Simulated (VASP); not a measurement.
## EuZn2P2 under changes of volume

One of the cells (20.167 Å³/atom); the others are scaled copies at fixed shape and fractional positions:

```
Eu Zn P
1.0
     4.09110    0.00000    0.00000
    -2.04555    3.54300    0.00000
     0.00000    0.00000    6.95649
Eu Zn P
1 2 2
Direct
  0.00000 0.00000 0.00000
  0.33333 0.66667 0.63406
  0.66667 0.33333 0.36594
  0.33333 0.66667 0.27023
  0.66667 0.33333 0.72977
```


```yaml
Program: VASP 6.6.1
Functional: PBEsol
Potentials_or_basis: VASP PAW PBE potentials, release 64 (Eu, Zn, P)
Cutoff: 520 eV
k_mesh: 8 × 8 × 4
Occupations: fermi-dirac, width 0.05 eV
Spin: collinear spin, ferromagnetic start
Starting_moments: "[7.0, 0.0, 0.0, 0.0, 0.0] μB"
```

```csv
volume (Å³/atom),energy over the lowest point (meV/atom),pressure (GPa),largest force (eV/Å)
18.585,1.49,1.5,0.368
18.980,0.00,-0.3,0.294
19.376,2.54,-1.8,0.226
20.167,17.98,-4.4,0.106
20.562,30.16,-5.5,0.053
20.957,?,?,?
```

What does the run at 20.957 Å³/atom give?

Energy over the lowest point 44.81 meV/atom; pressure -6.4 GPa; largest force 0.005 eV/Å.

Worked out: A Birch-Murnaghan fit of order 3 (a polynomial in V^(-2/3)) to the other rows has its minimum at 18.92 Å³/atom with B0 = V·E''(V) = 79 GPa and B' = 4.4 at fixed shape and positions, which overstates the stiffness. It gives 44.89 meV/atom at 20.957 Å³/atom, against the run's 44.81, and -dE/dV = -6.5 GPa, against -6.4.

Energies are extrapolated to zero smearing.

Caveats: the PAW data sets were made with another functional, which shifts forces and pressure a little; a cell with one magnetic atom can't hold antiferromagnetic order, which such compounds often take; without U or exact exchange the f levels are misplaced, which can shift volumes.

Run times: 6 timed runs behind this (PBEsol equation of state; inputs of 5 atoms) took 2.8 to 3.1 min of wall time each (median 3 min), on 2 MPI ranks of Intel Xeon Platinum 8488C (Sapphire Rapids). Launch command: `mpirun -np 2 vasp_std > vasp.out`. The hosts were shared with other jobs, which can slow a run.
